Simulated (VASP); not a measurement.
# Si (Fd-3m) in VASP: further runs

The runs below take Si through timeev, with PBE.

Everything below comes from runs of VASP 6.6.1. Logs are shortened: lines on timing, memory, paths and dates and some standing lists are left out, and cuts for length are marked.

### 1 The structure

The structure is cubic, space group Fd-3m (No. 227). The conventional cell has a = 5.444 Å, b = 5.444 Å, c = 5.444 Å, α = 90.00°, β = 90.00°, γ = 90.00°. Si (site symmetry -43m) has 4 Si at 2.36 Å as nearest neighbours.

### 2 Timeev, PBE

POSCAR

```
Si
1.0
    0.0000000000      2.7218511865      2.7218511865
    2.7218511865      0.0000000000      2.7218511865
    2.7218511865      2.7218511865      0.0000000000
Si
2
Direct
    0.5000000000      0.5000000000      0.5000000000
    0.7500000000      0.7500000000      0.7500000000
```

INCAR.step1

```
PREC = Accurate
ENCUT = 250
ISMEAR = 0
SIGMA = 0.02
EDIFF = 1E-7
LASPH = T
KPAR = 4
LWAVE = T
LCHARG = F
LOPTICS = T
ALGO = Normal
NBANDS = 16
NEDOS = 2000
CSHIFT = 0.1
GGA = PE
```

INCAR.step2

```
PREC = Accurate
ENCUT = 250
ISMEAR = 0
SIGMA = 0.02
LASPH = T
KPAR = 4
LWAVE = F
LCHARG = F
ALGO = TIMEEV
NBANDS = 16
NBANDSO = 4
NBANDSV = 8
IEPSILON = 1
NELM = 101
CSHIFT = 0.2
OMEGAMAX = 20
LHARTREE = T
LADDER = F
LFXC = T
ISTART = 1
GGA = PE
```

KPOINTS

```
Automatic mesh
0
Gamma
  3 3 3
  0 0 0
```

Potentials or basis: VASP PAW PBE potentials, release 64 (Si_GW).

Command:

```console
cat potpaw_PBE.64/Si_GW/POTCAR > POTCAR
cp INCAR.step1 INCAR
mpirun -np 4 vasp_std > vasp.out
cp INCAR.step2 INCAR
mpirun -np 4 vasp_std > vasp.out
```

OUTCAR:

```text
PREC = Accurate
   ENCUT = 250
   ISMEAR = 0
   LASPH = T

   NBANDSO = 4

   NBANDSV = 8
   NELM = 101

   CSHIFT = 0.2

   OMEGAMAX = 20

   LHARTREE = T

   LADDER = F

   LFXC = T
   ISTART = 1
   GGA = PE

 Found      4 irreducible k-points:

 Following reciprocal coordinates:
            Coordinates               Weight
  0.000000  0.000000  0.000000      1.000000
  0.333333  0.000000  0.000000      8.000000
  0.333333  0.333333  0.000000      6.000000
 -0.333333  0.333333  0.000000     12.000000
   k-points           NKPTS =      4   k-points in BZ     NKDIM =      4   number of bands    NBANDS=     16
   number of dos      NEDOS =    301   number of ions     NIONS =      2
   total plane-waves  NPLWV =   8000
   dimension x,y,z NGX =    20 NGY =   20 NGZ =   20
   dimension x,y,z NGXF=    40 NGYF=   40 NGZF=   40
   ions per type =               2
   NGX,Y,Z   is equivalent  to a cutoff of   8.64,  8.64,  8.64 a.u.
   NGXF,Y,Z  is equivalent  to a cutoff of  17.28, 17.28, 17.28 a.u.
 SYSTEM =  unknown system
   PREC   = accura    normal or accurate (medium, high low for compatibility)
   ISTART =      1    job   : 0-new  1-cont  2-samecut
   ICHARG =      0    charge: 1-file 2-atom 10-const
   ISPIN  =      1    spin polarized calculation?
   LNONCOLLINEAR =      F non collinear calculations
   LSORBIT =      F    spin-orbit coupling
   LASPH  =      T    aspherical Exc in radial PAW
   ENCUT  =  250.0 eV  18.37 Ry    4.29 a.u.   4.96  4.96  4.96*2*pi/ulx,y,z
   NELM   =    101;   NELMIN=  2; NELMDL=  0     # of ELM steps
   EDIFF  = 0.1E-03   stopping-criterion for ELM
   LREAL  =      F    real-space projection
   EDIFFG = 0.1E-02   stopping-criterion for IOM
   NSW    =      0    number of steps for IOM
   IBRION =     -1    ionic relax: 0-MD 1-quasi-New 2-CG
   NFREE  =      0    steps in history (QN), initial steepest desc. (CG)
   ISIF   =      2    stress and relaxation
   ISYM   =      2    0-nonsym 1-usesym 2-fastsym
   POTIM  = 0.5000    time-step for ionic-motion
   TEBEG  =    0.0;   TEEND  =   0.0 temperature during run

   SCALEE = 1.0000    scale energy and forces
   PSTRESS=    0.0 pullay stress
   NELECT =       8.0000    total number of electrons
   NUPDOWN=      -1.0000    fix difference up-down
   EMIN   =  10.00;   EMAX   =-10.00  energy-range for DOS
   EFERMI =   0.00;   METHOD = LEGACY
   ISMEAR =     0;   SIGMA  =   0.02  broadening in eV -4-tet -1-fermi 0-gaus
   EFERMI_NEDOS =   21; number of points for ismear=-14 and -15
   IALGO  =     38    algorithm
   IMIX   =      4    mixing-type and parameters
     AMIX     =   0.40;   BMIX     =  1.00
     AMIX_MAG =   1.60;   BMIX_MAG =  1.00
  volume/ion in A,a.u.               =      20.16       136.08
  Fermi-wavevector in a.u.,A,eV,Ry     =   0.954766  1.804247 12.402783  0.911579
  Thomas-Fermi vector in A             =   2.083543
   LORBIT       =      0    0 simple, 1 ext, 2 COOP (PROOUT), +10 PAW based schemes
   GGA     = PE    functional components
   LHFCALC =     F    Hartree Fock is set to
   AEXX    =    0.0000 exact exchange contribution
   IVDW    =     0    specifies the selected vdW correction
   LEPSILON=     F    determine dielectric tensor
   LRPA    =     F    only Hartree local field effects (RPA)

   CSHIFT  =0.2000    complex shift for real part using Kramers Kronig

   OMEGAMAX=  20.0    maximum frequency

   LFXC                =     T    include DFT xc kernel in TD-HF and W

   LADDER              =     F    particle hole ladder diagrams for BSE/TD-HF and W (Nano-quanta)
   LRPAFORCE           =     F    calculate RPA forces

   LHARTREE            =     T    include Hartree terms (bubbles-RPA) in BSE/TD-HF

   IBSE                =     2    BSE modus: 0 exact, 1 time-evolution (store matrix), 10 time-evolution (implicit)

   KPOINT              =    -1   0   0   0    k-point index at which BSE equation is solved (and G at which response is eval.)

   LTRIPLET            =     F    triplet instead of singlet excitation (BSE only)

   ENCUTGW             =  -1.6    cutoff for response function in eV
   ENCUTGWSOFT         =  -1.6    soft cutoff for Coulomb kernel in GW response function in eV
   ENCUTLF             =  -1.0    cutoff for local field effects

   SCISSOR             =   0.0    scissor correction

   NOMEGA              =     0    number of frequencies

   NBANDSO             =     4    number of bands for electron-hole treatment (occupied)

   NBANDSV             =     8    number of bands for electron-hole treatment (virtual)
   NELMGW              =     1    number of iterations in solving QP/BSE equation
   NELMHF              =     1    number of iterations in the inner HF iteration

   ANTIRES             =     0    antiresonant part (0) no TDA (1) w=0 exact (2) accurate

   OMEGAMAX            =  20.0    maximum frequency

   CSHIFT              =   0.2    complex shift used in evaluation of response functions

   LSPECTRAL           =     F    use spectral functions
   NKREDLFX            =     1    NKREDLFY  =   1   NKREDLFZ  =   1
 non-spin polarized calculation
 Gauss-broadening in eV      SIGMA  =   0.02
  energy-cutoff  :      250.00
  volume of cell :       40.33
 maximum number of plane-waves:       375
   NGX =  9   NGY =  9   NGZ =  9

 Bands included in the BSE

 VB(min)=    1  VB(max)=    4

 CB(min)=    5  CB(max)=   12
```

It took 12 s on 4 MPI ranks of AMD EPYC 7R43 (Zen 3), shared host; peak memory 0.09 GiB.

These settings aren't checked as converged: the numbers below hold their error.

What came out:

- Band gap on the k mesh: 0.70 eV, indirect (least direct gap 2.52 eV)

Caveat: the k mesh is coarse (spacing up to 0.67 Å⁻¹), so the values aren't converged; an odd mesh through Γ misses points on the zone boundary, where band edges often lie.

### 3 Timeev, PBE

POSCAR is that of step 2.

INCAR.step1 is that of step 2.

INCAR.step2, as its differences from that of step 2:

```diff
@@ -13,3 +13,3 @@
 IEPSILON = 1
-NELM = 101
+NELM = 200
 CSHIFT = 0.2
```

KPOINTS is that of step 2.

Potentials or basis: VASP PAW PBE potentials, release 64 (Si_GW).

Command:

```console
cat potpaw_PBE.64/Si_GW/POTCAR > POTCAR
cp INCAR.step1 INCAR
mpirun -np 4 vasp_std > vasp.out
cp INCAR.step2 INCAR
mpirun -np 4 vasp_std > vasp.out
```

OUTCAR:

```text
PREC = Accurate
   ENCUT = 250
   ISMEAR = 0
   LASPH = T

   NBANDSO = 4

   NBANDSV = 8
   NELM = 200

   CSHIFT = 0.2

   OMEGAMAX = 20

   LHARTREE = T

   LADDER = F

   LFXC = T
   ISTART = 1
   GGA = PE

 Found      4 irreducible k-points:

 Following reciprocal coordinates:
            Coordinates               Weight
  0.000000  0.000000  0.000000      1.000000
  0.333333  0.000000  0.000000      8.000000
  0.333333  0.333333  0.000000      6.000000
 -0.333333  0.333333  0.000000     12.000000
   k-points           NKPTS =      4   k-points in BZ     NKDIM =      4   number of bands    NBANDS=     16
   number of dos      NEDOS =    301   number of ions     NIONS =      2
   total plane-waves  NPLWV =   8000
   dimension x,y,z NGX =    20 NGY =   20 NGZ =   20
   dimension x,y,z NGXF=    40 NGYF=   40 NGZF=   40
   ions per type =               2
   NGX,Y,Z   is equivalent  to a cutoff of   8.64,  8.64,  8.64 a.u.
   NGXF,Y,Z  is equivalent  to a cutoff of  17.28, 17.28, 17.28 a.u.
 SYSTEM =  unknown system
   PREC   = accura    normal or accurate (medium, high low for compatibility)
   ISTART =      1    job   : 0-new  1-cont  2-samecut
   ICHARG =      0    charge: 1-file 2-atom 10-const
   ISPIN  =      1    spin polarized calculation?
   LNONCOLLINEAR =      F non collinear calculations
   LSORBIT =      F    spin-orbit coupling
   LASPH  =      T    aspherical Exc in radial PAW
   ENCUT  =  250.0 eV  18.37 Ry    4.29 a.u.   4.96  4.96  4.96*2*pi/ulx,y,z
   NELM   =    200;   NELMIN=  2; NELMDL=  0     # of ELM steps
   EDIFF  = 0.1E-03   stopping-criterion for ELM
   LREAL  =      F    real-space projection
   EDIFFG = 0.1E-02   stopping-criterion for IOM
   NSW    =      0    number of steps for IOM
   IBRION =     -1    ionic relax: 0-MD 1-quasi-New 2-CG
   NFREE  =      0    steps in history (QN), initial steepest desc. (CG)
   ISIF   =      2    stress and relaxation
   ISYM   =      2    0-nonsym 1-usesym 2-fastsym
   POTIM  = 0.5000    time-step for ionic-motion
   TEBEG  =    0.0;   TEEND  =   0.0 temperature during run

   SCALEE = 1.0000    scale energy and forces
   PSTRESS=    0.0 pullay stress
   NELECT =       8.0000    total number of electrons
   NUPDOWN=      -1.0000    fix difference up-down
   EMIN   =  10.00;   EMAX   =-10.00  energy-range for DOS
   EFERMI =   0.00;   METHOD = LEGACY
   ISMEAR =     0;   SIGMA  =   0.02  broadening in eV -4-tet -1-fermi 0-gaus
   EFERMI_NEDOS =   21; number of points for ismear=-14 and -15
   IALGO  =     38    algorithm
   IMIX   =      4    mixing-type and parameters
     AMIX     =   0.40;   BMIX     =  1.00
     AMIX_MAG =   1.60;   BMIX_MAG =  1.00
  volume/ion in A,a.u.               =      20.16       136.08
  Fermi-wavevector in a.u.,A,eV,Ry     =   0.954766  1.804247 12.402783  0.911579
  Thomas-Fermi vector in A             =   2.083543
   LORBIT       =      0    0 simple, 1 ext, 2 COOP (PROOUT), +10 PAW based schemes
   GGA     = PE    functional components
   LHFCALC =     F    Hartree Fock is set to
   AEXX    =    0.0000 exact exchange contribution
   IVDW    =     0    specifies the selected vdW correction
   LEPSILON=     F    determine dielectric tensor
   LRPA    =     F    only Hartree local field effects (RPA)

   CSHIFT  =0.2000    complex shift for real part using Kramers Kronig

   OMEGAMAX=  20.0    maximum frequency

   LFXC                =     T    include DFT xc kernel in TD-HF and W

   LADDER              =     F    particle hole ladder diagrams for BSE/TD-HF and W (Nano-quanta)
   LRPAFORCE           =     F    calculate RPA forces

   LHARTREE            =     T    include Hartree terms (bubbles-RPA) in BSE/TD-HF

   IBSE                =     2    BSE modus: 0 exact, 1 time-evolution (store matrix), 10 time-evolution (implicit)

   KPOINT              =    -1   0   0   0    k-point index at which BSE equation is solved (and G at which response is eval.)

   LTRIPLET            =     F    triplet instead of singlet excitation (BSE only)

   ENCUTGW             =  -1.6    cutoff for response function in eV
   ENCUTGWSOFT         =  -1.6    soft cutoff for Coulomb kernel in GW response function in eV
   ENCUTLF             =  -1.0    cutoff for local field effects

   SCISSOR             =   0.0    scissor correction

   NOMEGA              =     0    number of frequencies

   NBANDSO             =     4    number of bands for electron-hole treatment (occupied)

   NBANDSV             =     8    number of bands for electron-hole treatment (virtual)
   NELMGW              =     1    number of iterations in solving QP/BSE equation
   NELMHF              =     1    number of iterations in the inner HF iteration

   ANTIRES             =     0    antiresonant part (0) no TDA (1) w=0 exact (2) accurate

   OMEGAMAX            =  20.0    maximum frequency

   CSHIFT              =   0.2    complex shift used in evaluation of response functions

   LSPECTRAL           =     F    use spectral functions
   NKREDLFX            =     1    NKREDLFY  =   1   NKREDLFZ  =   1
 non-spin polarized calculation
 Gauss-broadening in eV      SIGMA  =   0.02
  energy-cutoff  :      250.00
  volume of cell :       40.33
 maximum number of plane-waves:       375
   NGX =  9   NGY =  9   NGZ =  9

 Bands included in the BSE

 VB(min)=    1  VB(max)=    4

 CB(min)=    5  CB(max)=   12
```

OSZICAR.step1:

```text
N       E                     dE             d eps       ncg     rms          rms(c)
DAV:   1    -0.152877540674E+00   -0.15288E+00   -0.20447E+03   184   0.233E+02
DAV:   2    -0.101982134262E+02   -0.10045E+02   -0.96214E+01   176   0.491E+01
DAV:   3    -0.104489416973E+02   -0.25073E+00   -0.25060E+00   168   0.646E+00
DAV:   4    -0.104530112321E+02   -0.40695E-02   -0.40691E-02   184   0.930E-01
DAV:   5    -0.104530944576E+02   -0.83225E-04   -0.83225E-04   168   0.112E-01    0.334E+00
DAV:   6    -0.102868938279E+02    0.16620E+00   -0.69585E-02   160   0.826E-01    0.199E+00
DAV:   7    -0.102121169405E+02    0.74777E-01   -0.13976E-01   168   0.125E+00    0.173E-01
DAV:   8    -0.102152087485E+02   -0.30918E-02   -0.89476E-03   144   0.386E-01    0.304E-02
DAV:   9    -0.102153540294E+02   -0.14528E-03   -0.14466E-04   192   0.559E-02    0.193E-02
DAV:  10    -0.102153912693E+02   -0.37240E-04   -0.39085E-05   144   0.262E-02    0.248E-03
DAV:  11    -0.102153906879E+02    0.58148E-06   -0.24532E-06   192   0.636E-03    0.974E-04
DAV:  12    -0.102153906146E+02    0.73273E-07   -0.15382E-07   152   0.172E-03
   1 F= -.10215391E+02 E0= -.10215391E+02  d E =-.151912E-14
 imaginary and real dielectric function
```

Wall time 21 s (4 MPI ranks of AMD EPYC 7R43 (Zen 3), shared host); peak memory 0.09 GiB.

The run converged, but some of its settings lie outside the range that counts as converged, so its numbers aren't taken as properties of the crystal.

What came out:

| Property | Result |
| --- | --- |
| Band gap on the k mesh | 0.70 eV, indirect (least direct gap 2.52 eV) |

Caveat: the k mesh is coarse (spacing up to 0.67 Å⁻¹), so the values aren't converged; an odd mesh through Γ misses points on the zone boundary, where band edges often lie.

[end of part 1 of 3]
